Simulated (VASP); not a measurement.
# glycol on the (1 0 0) face of ZrC, part 9 of 12

Aim: how strongly glycol binds to the (1 0 0) face of ZrC, and how it shifts the vacuum level. The molecule starts over a bridge site, upright. The start is a cell from a database of measured crystal structures.

VASP 6.6.1, plane waves and PAW; the level of theory is named at each step.

So far. Step 8 (Potential and states with the molecule): The vacuum level lies 1.97 eV above the Fermi level at the upper face; the two faces differ by 1.69 eV, the step that the slab's dipole of -0.413 e·Å makes.

## Step 10: Other level, slab with the molecule, functional PBE, disp none

This step: PBE; plane waves and PAW (Zr_sv, C, O, H) (VASP 6.6.1).

To see how far the binding hangs on the functional, the three energies are taken again at other levels, on the geometries at hand.

Contents of INCAR:

```
SYSTEM = Zr6H3C7O
PREC = Normal
ENCUT = 400
EDIFF = 1E-05
NELM = 120
ISMEAR = 1
SIGMA = 0.05
LREAL = Auto
ALGO = Fast
GGA = PE
NBANDS = 132
LASPH = .TRUE.
LORBIT = 11
LWAVE = .FALSE.
LCHARG = .FALSE.
IDIPOL = 3
LDIPOL = .TRUE.
DIPOL = 0.5 0.5 0.444
ISYM = 0
```

Contents of POSCAR:

```
Zr6H3C7O
1.0
    6.6473977128      0.0000000000      0.0000000000
    0.0000000000      6.6473977128      0.0000000000
    0.0000000000      0.0000000000     26.3646200000
Zr C O H
12 14 2 6
Direct
    0.5000000000      0.5000000000      0.2905408800
    0.5000000000      0.0000000000      0.2905408800
    0.0000000000      0.5000000000      0.2905408800
    0.0000000000      0.0000000000      0.2905408800
    0.7492648193      0.7506129138      0.3759246215
    0.7490856907      0.2488756626      0.3759870426
    0.2506934160      0.7507298665      0.3759414400
    0.2506328942      0.2486552488      0.3759988631
    0.9988883848      0.9995299510      0.4600790822
    0.0001634799      0.4996817146      0.4600221734
    0.5001169974      0.9990497681      0.4634702197
    0.4997177910      0.4995448499      0.4602448677
    0.2500000000      0.2500000000      0.2905408800
    0.2500000000      0.7500000000      0.2905408800
    0.7500000000      0.2500000000      0.2905408800
    0.7500000000      0.7500000000      0.2905408800
    0.5000670841      0.4994613115      0.3758091665
    0.4997338039      0.9998241354      0.3754040596
    0.9996094739      0.4993977054      0.3754182654
    0.9995950149      0.0000415802      0.3758314346
    0.7513334110      0.7491148231      0.4623005937
    0.7496558888      0.2494258426      0.4633266434
    0.2490429765      0.7472794922      0.4622214434
    0.2489184750      0.2511869787      0.4624991315
    0.2781080453      0.8616817043      0.6294726190
    0.2620048807      0.9282087588      0.5753946134
    0.3346565497      0.0325040124      0.6593572563
    0.4537943117      0.9831757928      0.5544503761
    0.3473881731      0.9901262298      0.6945682396
    0.3915525684      0.7398066228      0.6326723345
    0.1299176261      0.8012943940      0.6414140745
    0.2071121740      0.8048147515      0.5507477847
    0.1562510965      0.0567135223      0.5722527679
    0.5021502300      0.1041453529      0.5716314984
```

Contents of KPOINTS:

```
Automatic mesh
0
Gamma
3 3 1
0 0 0
```

The projector-augmented-wave data sets are Zr_sv, C, O and H (PBE family, release 64).

Started as:

```
> export OMP_NUM_THREADS=5
> mpirun -np 1 vasp_std
```

Log:

```text
[banner, memory and clock lines left out]
running    1 mpi-ranks, on    1 nodes
 distrk:  each k-point on    1 cores,    1 groups
 distr:  one band on    1 cores,    1 groups
 Offloading initialized ...    1 GPUs detected
 POSCAR found type information on POSCAR ZrC O H
 POSCAR found :  4 types and      34 ions
 LDA part: xc-table for (Slater+PW92), standard interpolation
 POSCAR, INCAR and KPOINTS ok, starting setup
 FFT: planning ... GRIDC
 FFT: planning ... GRID_SOFT
 FFT: planning ... GRID
 WAVECAR not read
 entering main loop
       N       E                     dE             d eps       ncg     rms          rms(c)
DAV:   1     0.191160574933E+04    0.19116E+04   -0.96239E+04  1584   0.118E+03
DAV:   2    -0.874435715800E+02   -0.19990E+04   -0.19454E+04  1620   0.372E+02
DAV:   3    -0.306647612007E+03   -0.21920E+03   -0.21632E+03  1768   0.104E+02
DAV:   4    -0.331367266983E+03   -0.24720E+02   -0.24671E+02  2464   0.316E+01
DAV:   5    -0.334315273981E+03   -0.29480E+01   -0.29478E+01  1920   0.690E+00    0.715E+01
RMM:   6    -0.278809497991E+03    0.55506E+02   -0.26274E+02  1630   0.284E+01    0.297E+01
RMM:   7    -0.278912831540E+03   -0.10333E+00   -0.43790E+01  1933   0.121E+01    0.114E+01
RMM:   8    -0.278331318084E+03    0.58151E+00   -0.76480E+00  1991   0.557E+00    0.372E+00
RMM:   9    -0.278186873084E+03    0.14445E+00   -0.20958E+00  2397   0.256E+00    0.188E+00
RMM:  10    -0.278205294492E+03   -0.18421E-01   -0.11435E+00  2453   0.161E+00    0.125E+00
RMM:  11    -0.278221641008E+03   -0.16347E-01   -0.40153E-01  2409   0.110E+00    0.981E-01
RMM:  12    -0.278189946630E+03    0.31694E-01   -0.20959E-01  2382   0.850E-01    0.577E-01
RMM:  13    -0.278186374766E+03    0.35719E-02   -0.89597E-02  2389   0.570E-01    0.197E-01
RMM:  14    -0.278192030742E+03   -0.56560E-02   -0.49508E-02  2511   0.387E-01    0.161E-01
RMM:  15    -0.278194614191E+03   -0.25834E-02   -0.18812E-02  2517   0.267E-01    0.815E-02
RMM:  16    -0.278197117522E+03   -0.25033E-02   -0.10113E-02  2508   0.189E-01    0.594E-02
WARNING in EDDRMM: call to ZHEGV failed, returncode =   8  4     38
RMM:  17    -0.278199112903E+03   -0.19954E-02   -0.49522E-03  2387   0.136E-01    0.351E-02
RMM:  18    -0.278200168231E+03   -0.10553E-02   -0.27641E-03  2372   0.101E-01    0.234E-02
RMM:  19    -0.278201152266E+03   -0.98403E-03   -0.15971E-03  2308   0.748E-02    0.142E-02
WARNING in EDDRMM: call to ZHEGV failed, returncode =   6  3     89
RMM:  20    -0.278201648632E+03   -0.49637E-03   -0.86968E-04  2241   0.562E-02    0.130E-02
RMM:  21    -0.278201937609E+03   -0.28898E-03   -0.51188E-04  2111   0.425E-02    0.671E-03
RMM:  22    -0.278202073848E+03   -0.13624E-03   -0.33903E-04  1941   0.331E-02    0.525E-03
RMM:  23    -0.278202131326E+03   -0.57478E-04   -0.19121E-04  1700   0.256E-02    0.457E-03
RMM:  24    -0.278202186565E+03   -0.55239E-04   -0.12431E-04  1597   0.209E-02    0.322E-03
RMM:  25    -0.278202241844E+03   -0.55279E-04   -0.91094E-05  1511   0.173E-02    0.233E-03
RMM:  26    -0.278202272260E+03   -0.30416E-04   -0.54774E-05  1340   0.140E-02    0.156E-03
RMM:  27    -0.278202285762E+03   -0.13502E-04   -0.39485E-05  1315   0.118E-02    0.106E-03
RMM:  28    -0.278202291566E+03   -0.58036E-05   -0.21262E-05  1135   0.977E-03
   1 F= -.27820229E+03 E0= -.27820163E+03  d E =-.197334E-02
```

Run time: 72 s. Hardware: 1 × NVIDIA H100 80GB HBM3, 81559 MiB with 1 MPI rank of AMD EPYC 7R13 (Zen 3), card shared with another run, shared host; peak memory 2 GiB.

From OUTCAR (step 10):

```text
   NELECT =     218.0000    total number of electrons

 dipolmoment           0.000000      0.000000     -0.403509 electrons x Angstroem

 E-fermi :   0.8745

 k-point     1 :       0.0000    0.0000    0.0000
  band No.  band energies     occupation
    ...
    106       0.5534      2.00000
    107       0.8259      2.04360
    108       0.8270      2.03818
    109       0.8713      1.10807
    110       0.8800      0.81210
    111       1.3347     -0.00000
    112       1.6480     -0.00000
    113       1.7632     -0.00000
    114       1.7672     -0.00000
    115       1.9924      0.00000
    ...

  Total      -10.7433774    -10.5329183      6.1059038      0.2031653      0.7228509      0.4282143
  in kB      -14.7749688    -14.4855321      8.3972232      0.2794057      0.9941101      0.5889073
  external PRESSURE =      -6.9544259 kB  Pullay stress =       0.0000000 kB

 POSITION                                       TOTAL-FORCE (eV/Angst)
 -----------------------------------------------------------------------------------
      3.32370      3.32370      7.66000        -0.008034     -0.018088     -0.044881
      3.32370      0.00000      7.66000        -0.015096     -0.005536      0.153953
      0.00000      3.32370      7.66000         0.001241     -0.019071      0.179142
      0.00000      0.00000      7.66000        -0.010471     -0.000947     -0.079506
      4.98066      4.98962      9.91111        -0.049521     -0.009694      0.018073
      4.97947      1.65438      9.91276        -0.046299      0.009332      0.008525
      1.66646      4.99040      9.91155         0.046312     -0.014549     -0.021762
      1.66606      1.65291      9.91307         0.043286      0.017326      0.025475
      6.64001      6.64427     12.12981        -0.008052      0.014405      0.243879
      0.00109      3.32158     12.12831        -0.010906     -0.027539      0.273089
      3.32448      6.64108     12.21922         0.019394      0.026257      0.081790
      3.32182      3.32067     12.13418        -0.001908     -0.010518      0.227543
      1.66185      1.66185      7.66000        -0.015291      0.010456     -0.534192
      1.66185      4.98555      7.66000        -0.020852     -0.018177     -0.520389
      4.98555      1.66185      7.66000         0.012447      0.001053     -0.481965
      4.98555      4.98555      7.66000         0.014075     -0.010400     -0.538095
      3.32414      3.32012      9.90807        -0.005999      0.011321      0.024468
      3.32193      6.64623      9.89739         0.003620     -0.008974      0.028719
      6.64480      3.31970      9.89776         0.015258      0.017568      0.015423
      6.64471      0.00028      9.90865         0.006193     -0.011299      0.010357
      4.99441      4.97966     12.18838        -0.017349     -0.016285      0.144390
      4.98326      1.65803     12.21543        -0.014279     -0.019959      0.114637
      1.65549      4.96746     12.18629        -0.007836     -0.021387      0.094742
      1.65466      1.66974     12.19361        -0.016381     -0.014839      0.111591
[...]
-----------------------------------------------------------------------------------
    total drift:                                0.007984      0.008075      0.026367

  FREE ENERGIE OF THE ION-ELECTRON SYSTEM (eV)
  ---------------------------------------------------
  free  energy   TOTEN  =      -278.2022915658 eV

  energy  without entropy=     -278.2003182210  energy(sigma->0) =     -278.20163378

 vacuum level on the upper side and lower side of the slab         2.590         4.261

[... 6 parts as in an earlier step ...]

[... 7 further parts left out ...]
```

Numbers from this step:

| Item | Value |
| --- | --- |
| electronic steps | 28 |
| free energy (TOTEN) | -278.2023 eV |
| energy at zero smearing | -278.2016 eV |
| Fermi energy | 0.8745 eV |
| dipole moment | 0, 0, -0.4035 e·Å |

Force (size) by element, in eV/Å:

```
element  atoms   mean  spread (r.m.s.)  least  largest
     Zr     12  0.126            0.082  0.048    0.275
      C     14  0.237            0.203  0.017    0.538
      O      2  0.297            0.032  0.264    0.329
      H      6  0.108            0.053  0.064    0.215
```

The atoms with the largest values:

```
atom        x, y, z (Å)            force (eV/Å)
 C16   4.99, 4.99, 7.66   0.014, -0.010, -0.538
 C13   1.66, 1.66, 7.66   -0.015, 0.010, -0.534
 C14   1.66, 4.99, 7.66  -0.021, -0.018, -0.520
 C15   4.99, 1.66, 7.66    0.012, 0.001, -0.482
 C25  1.85, 5.73, 16.60   -0.018, -0.340, 0.107
 O27  2.22, 0.22, 17.38     0.065, 0.143, 0.289
 C26  1.74, 6.17, 15.17  -0.295, -0.009, -0.094
Zr10  0.00, 3.32, 12.13   -0.011, -0.028, 0.273
```

Energy at zero smearing: -278.2016 eV, to be combined with the other two runs at this level.

## Step 11: Other level, clean slab, functional PBE, disp none

This step: PBE; plane waves and PAW (Zr_sv, C) (VASP 6.6.1).

System of this step: ZrC. The cell holds 24 atoms: 12 Zr and 12 C. Its edges and angles: a = 6.647 Å, b = 6.647 Å, c = 26.365 Å, α = 90.0°, β = 90.0°, γ = 90.0°. It derives from ZrC. Vacuum lies along c.

Contents of INCAR:

```
SYSTEM = ZrC
PREC = Normal
ENCUT = 400
EDIFF = 1E-05
NELM = 120
ISMEAR = 1
SIGMA = 0.05
LREAL = Auto
ALGO = Fast
GGA = PE
NBANDS = 120
LASPH = .TRUE.
LORBIT = 11
LWAVE = .FALSE.
LCHARG = .FALSE.
IDIPOL = 3
LDIPOL = .TRUE.
DIPOL = 0.5 0.5 0.376
```

Contents of POSCAR:

```
ZrC
1.0
    6.6473977128      0.0000000000      0.0000000000
    0.0000000000      6.6473977128      0.0000000000
    0.0000000000      0.0000000000     26.3646200000
Zr C
12 12
Direct
    0.5000000000      0.5000000000      0.2905408800
    0.5000000000      0.0000000000      0.2905408800
    0.0000000000      0.5000000000      0.2905408800
    0.0000000000      0.0000000000      0.2905408800
    0.7500000000      0.7500000000      0.3762181545
    0.7500000000      0.2500000000      0.3762181545
    0.2500000000      0.7500000000      0.3762181545
    0.2500000000      0.2500000000      0.3762181545
    0.0000000000      0.0000000000      0.4611178666
    0.0000000000      0.5000000000      0.4611178666
    0.5000000000      0.0000000000      0.4611178666
    0.5000000000      0.5000000000      0.4611178666
    0.2500000000      0.2500000000      0.2905408800
    0.2500000000      0.7500000000      0.2905408800
    0.7500000000      0.2500000000      0.2905408800
    0.7500000000      0.7500000000      0.2905408800
    0.5000000000      0.5000000000      0.3759915841
    0.5000000000      0.0000000000      0.3759915841
    0.0000000000      0.5000000000      0.3759915841
    0.0000000000      0.0000000000      0.3759915841
    0.7500000000      0.7500000000      0.4628627605
    0.7500000000      0.2500000000      0.4628627605
    0.2500000000      0.7500000000      0.4628627605
    0.2500000000      0.2500000000      0.4628627605
```

KPOINTS is that of step 10.

PAW data sets: Zr_sv and C (PBE family, release 64).

Log:

```text
[banner, memory and clock lines left out]
running    1 mpi-ranks, on    1 nodes
 distrk:  each k-point on    1 cores,    1 groups
 distr:  one band on    1 cores,    1 groups
 Offloading initialized ...    1 GPUs detected
 POSCAR found type information on POSCAR ZrC
 POSCAR found :  2 types and      24 ions
 LDA part: xc-table for (Slater+PW92), standard interpolation
 POSCAR, INCAR and KPOINTS ok, starting setup
 FFT: planning ... GRIDC
 FFT: planning ... GRID_SOFT
 FFT: planning ... GRID
 WAVECAR not read
 entering main loop
       N       E                     dE             d eps       ncg     rms          rms(c)
DAV:   1     0.162566367517E+04    0.16257E+04   -0.85369E+04   904   0.112E+03
DAV:   2    -0.643205809492E+02   -0.16900E+04   -0.16369E+04   904   0.357E+02
DAV:   3    -0.250468324797E+03   -0.18615E+03   -0.18310E+03   984   0.960E+01
DAV:   4    -0.273567073286E+03   -0.23099E+02   -0.23044E+02  1320   0.317E+01
DAV:   5    -0.276241406030E+03   -0.26743E+01   -0.26740E+01  1056   0.697E+00    0.700E+01
RMM:   6    -0.224534467350E+03    0.51707E+02   -0.24954E+02   889   0.282E+01    0.290E+01
RMM:   7    -0.224994469495E+03   -0.46000E+00   -0.37435E+01  1047   0.117E+01    0.110E+01
RMM:   8    -0.224865862650E+03    0.12861E+00   -0.73798E+00  1127   0.550E+00    0.367E+00
RMM:   9    -0.224860291667E+03    0.55710E-02   -0.26917E+00  1227   0.289E+00    0.267E+00
RMM:  10    -0.224575906706E+03    0.28438E+00   -0.95545E-01  1261   0.173E+00    0.177E+00
RMM:  11    -0.224567779964E+03    0.81267E-02   -0.47343E-01  1270   0.121E+00    0.960E-01
RMM:  12    -0.224560670348E+03    0.71096E-02   -0.18310E-01  1251   0.918E-01    0.403E-01
RMM:  13    -0.224562393917E+03   -0.17236E-02   -0.94542E-02  1275   0.580E-01    0.195E-01
RMM:  14    -0.224567257858E+03   -0.48639E-02   -0.44256E-02  1318   0.415E-01    0.113E-01
RMM:  15    -0.224572228475E+03   -0.49706E-02   -0.22977E-02  1325   0.280E-01    0.848E-02
RMM:  16    -0.224576146808E+03   -0.39183E-02   -0.10289E-02  1297   0.196E-01    0.461E-02
RMM:  17    -0.224578416098E+03   -0.22693E-02   -0.53868E-03  1246   0.142E-01    0.362E-02
RMM:  18    -0.224580938201E+03   -0.25221E-02   -0.29629E-03  1203   0.104E-01    0.223E-02
RMM:  19    -0.224582545650E+03   -0.16074E-02   -0.16828E-03  1178   0.778E-02    0.115E-02
RMM:  20    -0.224583170948E+03   -0.62530E-03   -0.94564E-04  1107   0.582E-02    0.810E-03
RMM:  21    -0.224583507537E+03   -0.33659E-03   -0.55542E-04  1058   0.435E-02    0.641E-03
RMM:  22    -0.224583700339E+03   -0.19280E-03   -0.33190E-04   959   0.341E-02    0.590E-03
RMM:  23    -0.224583903111E+03   -0.20277E-03   -0.23148E-04   958   0.283E-02    0.285E-03
RMM:  24    -0.224583947302E+03   -0.44191E-04   -0.14980E-04   803   0.222E-02    0.171E-03
RMM:  25    -0.224583959860E+03   -0.12558E-04   -0.93286E-05   783   0.183E-02    0.213E-03
RMM:  26    -0.224583963333E+03   -0.34727E-05   -0.59265E-05   711   0.150E-02
   1 F= -.22458396E+03 E0= -.22458299E+03  d E =-.290716E-02
```

It took 47 s on 1 × NVIDIA H100 80GB HBM3, 81559 MiB with 1 MPI rank; peak memory 1.9 GiB.

From OUTCAR (step 11):

```text
   NELECT =     192.0000    total number of electrons

 dipolmoment           0.000000      0.000000      0.038357 electrons x Angstroem

 E-fermi :  -0.0410

 k-point     1 :       0.0000    0.0000    0.0000
  band No.  band energies     occupation
    ...
     93      -0.3594      2.00000
     94      -0.0779      1.94525
     95      -0.0779      1.94525
     96      -0.0426      1.05634
     97      -0.0426      1.05634
     98       0.4514     -0.00000
     99       0.7326     -0.00000
    100       0.8625     -0.00000
    101       0.8625     -0.00000
    102       1.2831      0.00000
    ...

  Total       -9.8782489     -9.8782489      4.2037369      0.0000000      0.0000000     -0.0000000
  in kB      -13.5851896    -13.5851896      5.7812435      0.0000000      0.0000000     -0.0000000
  external PRESSURE =      -7.1297119 kB  Pullay stress =       0.0000000 kB

 POSITION                                       TOTAL-FORCE (eV/Angst)
 -----------------------------------------------------------------------------------
      3.32370      3.32370      7.66000        -0.000000     -0.000000      0.155190
      3.32370      0.00000      7.66000        -0.000000     -0.000000      0.155190
      0.00000      3.32370      7.66000        -0.000000     -0.000000      0.155190
      0.00000      0.00000      7.66000        -0.000000     -0.000000      0.155190
      4.98555      4.98555      9.91885        -0.000000      0.000000     -0.022722
      4.98555      1.66185      9.91885        -0.000000     -0.000000     -0.022722
      1.66185      4.98555      9.91885        -0.000000     -0.000000     -0.022722
      1.66185      1.66185      9.91885        -0.000000      0.000000     -0.022722
      0.00000      0.00000     12.15720        -0.000000      0.000000      0.222151
      0.00000      3.32370     12.15720         0.000000     -0.000000      0.222151
      3.32370      0.00000     12.15720         0.000000      0.000000      0.222151
      3.32370      3.32370     12.15720         0.000000      0.000000      0.222151
      1.66185      1.66185      7.66000        -0.000000      0.000000     -0.491800
      1.66185      4.98555      7.66000        -0.000000     -0.000000     -0.491800
      4.98555      1.66185      7.66000        -0.000000     -0.000000     -0.491800
      4.98555      4.98555      7.66000        -0.000000      0.000000     -0.491800
      3.32370      3.32370      9.91288        -0.000000      0.000000     -0.001269
      3.32370      0.00000      9.91288        -0.000000     -0.000000     -0.001269
      0.00000      3.32370      9.91288        -0.000000     -0.000000     -0.001269
      0.00000      0.00000      9.91288        -0.000000     -0.000000     -0.001269
      4.98555      4.98555     12.20320         0.000000     -0.000000      0.138451
      4.98555      1.66185     12.20320         0.000000      0.000000      0.138451
      1.66185      4.98555     12.20320         0.000000     -0.000000      0.138451
      1.66185      1.66185     12.20320         0.000000      0.000000      0.138451
 -----------------------------------------------------------------------------------
    total drift:                                0.000000      0.000000      0.047128

  FREE ENERGIE OF THE ION-ELECTRON SYSTEM (eV)
  ---------------------------------------------------
  free  energy   TOTEN  =      -224.5839633331 eV

  energy  without entropy=     -224.5810561759  energy(sigma->0) =     -224.58299428

 vacuum level on the upper side and lower side of the slab         3.474         3.343

[... 8 parts as in an earlier step ...]

[... 6 further parts left out ...]
```

Numbers from this step:

* electronic steps: 26
* electrons: 192
* free energy (TOTEN): -224.5840 eV
* energy at zero smearing: -224.5830 eV
* Fermi energy: -0.041 eV
* dipole moment: 0, 0, 0.03836 e·Å

Force by atom:

```
atom  x (eV/Å)  y (eV/Å)  z (eV/Å)   size
 Zr1     0.000     0.000     0.155  0.155
 Zr2     0.000     0.000     0.155  0.155
 Zr3     0.000     0.000     0.155  0.155
 Zr4     0.000     0.000     0.155  0.155
 Zr5     0.000     0.000    -0.023  0.023
 Zr6     0.000     0.000    -0.023  0.023
 Zr7     0.000     0.000    -0.023  0.023
 Zr8     0.000     0.000    -0.023  0.023
 Zr9     0.000     0.000     0.222  0.222
Zr10     0.000     0.000     0.222  0.222
Zr11     0.000     0.000     0.222  0.222
Zr12     0.000     0.000     0.222  0.222
 C13     0.000     0.000    -0.492  0.492
 C14     0.000     0.000    -0.492  0.492
 C15     0.000     0.000    -0.492  0.492
 C16     0.000     0.000    -0.492  0.492
 C17     0.000     0.000    -0.001  0.001
 C18     0.000     0.000    -0.001  0.001
 C19     0.000     0.000    -0.001  0.001
 C20     0.000     0.000    -0.001  0.001
 C21     0.000     0.000     0.138  0.138
 C22     0.000     0.000     0.138  0.138
 C23     0.000     0.000     0.138  0.138
 C24     0.000     0.000     0.138  0.138
```

Energy at zero smearing: -224.5830 eV, to be combined with the other two runs at this level.

(Continued in part 10 of 12.)

[Lines on the potential files, build, host, timing and source positions are cut from VASP's logs without a mark.]

[Logs are printed without paths, hosts, clocks, repeated set-up lines and the standing remarks that a program may print on its own settings, such as how far it seeks lower states.]

[Hosts, paths, dates, database ids (printed as entryN), source tags and the programs' standing remarks are cut or masked in the printed files.]

[Runs that stopped without an error message from VASP are left out.]

[In band tables of VASP the shares of atoms and orbitals are scaled to a sum of 1 inside the atoms' spheres.]

[VASP counts the dipole in electrons times Å, so a positive number points the physical dipole along −c.]
